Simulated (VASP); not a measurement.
NiS, 4 atoms in the cell. Symmetry: P6_3/mmc, No. 194, hexagonal system. Conventional cell: a = 3.425 Å, b = 3.425 Å, c = 5.340 Å, α = 90.00°, β = 90.00°, γ = 120.00°. Ni (site symmetry -3m) has 6 S at 2.39 Å and 2 Ni at 2.67 Å as nearest neighbours. S (site symmetry -6m2) is surrounded by 6 Ni at 2.39 Å. 

```yaml
Program: VASP 6.6.1
Task: single point
Functional: PBE
Potentials_or_basis: VASP PAW PBE potentials, release 64 (Ni, S)
Cutoff: 520 eV
k_mesh: 9 × 9 × 5
Occupations: fermi-dirac, width 0.05 eV
Spin: collinear spin, ferromagnetic start
Starting_moments: "[1.0, 1.0, 0.0, 0.0] μB"
Further_INCAR_settings: ALGO = Normal; EDIFF = 1e-07; NBANDS = 28
```

Potentials or basis: VASP PAW PBE potentials, release 64 (Ni, S).

Command:

```console
$ cat potpaw_PBE.64/Ni/POTCAR potpaw_PBE.64/S/POTCAR > POTCAR
$ mpirun -np 1 vasp_std > vasp.out
```

Hardware: 1 thread of Intel(R) Xeon(R) Platinum 8488C (Sapphire Rapids) (shared host).

How long does it take, and how much memory?

Wall time 2 min on 1 thread of Intel(R) Xeon(R) Platinum 8488C (Sapphire Rapids) (shared host), peak memory 0.24 GiB. Counts: scf iterations 15, k points 36.
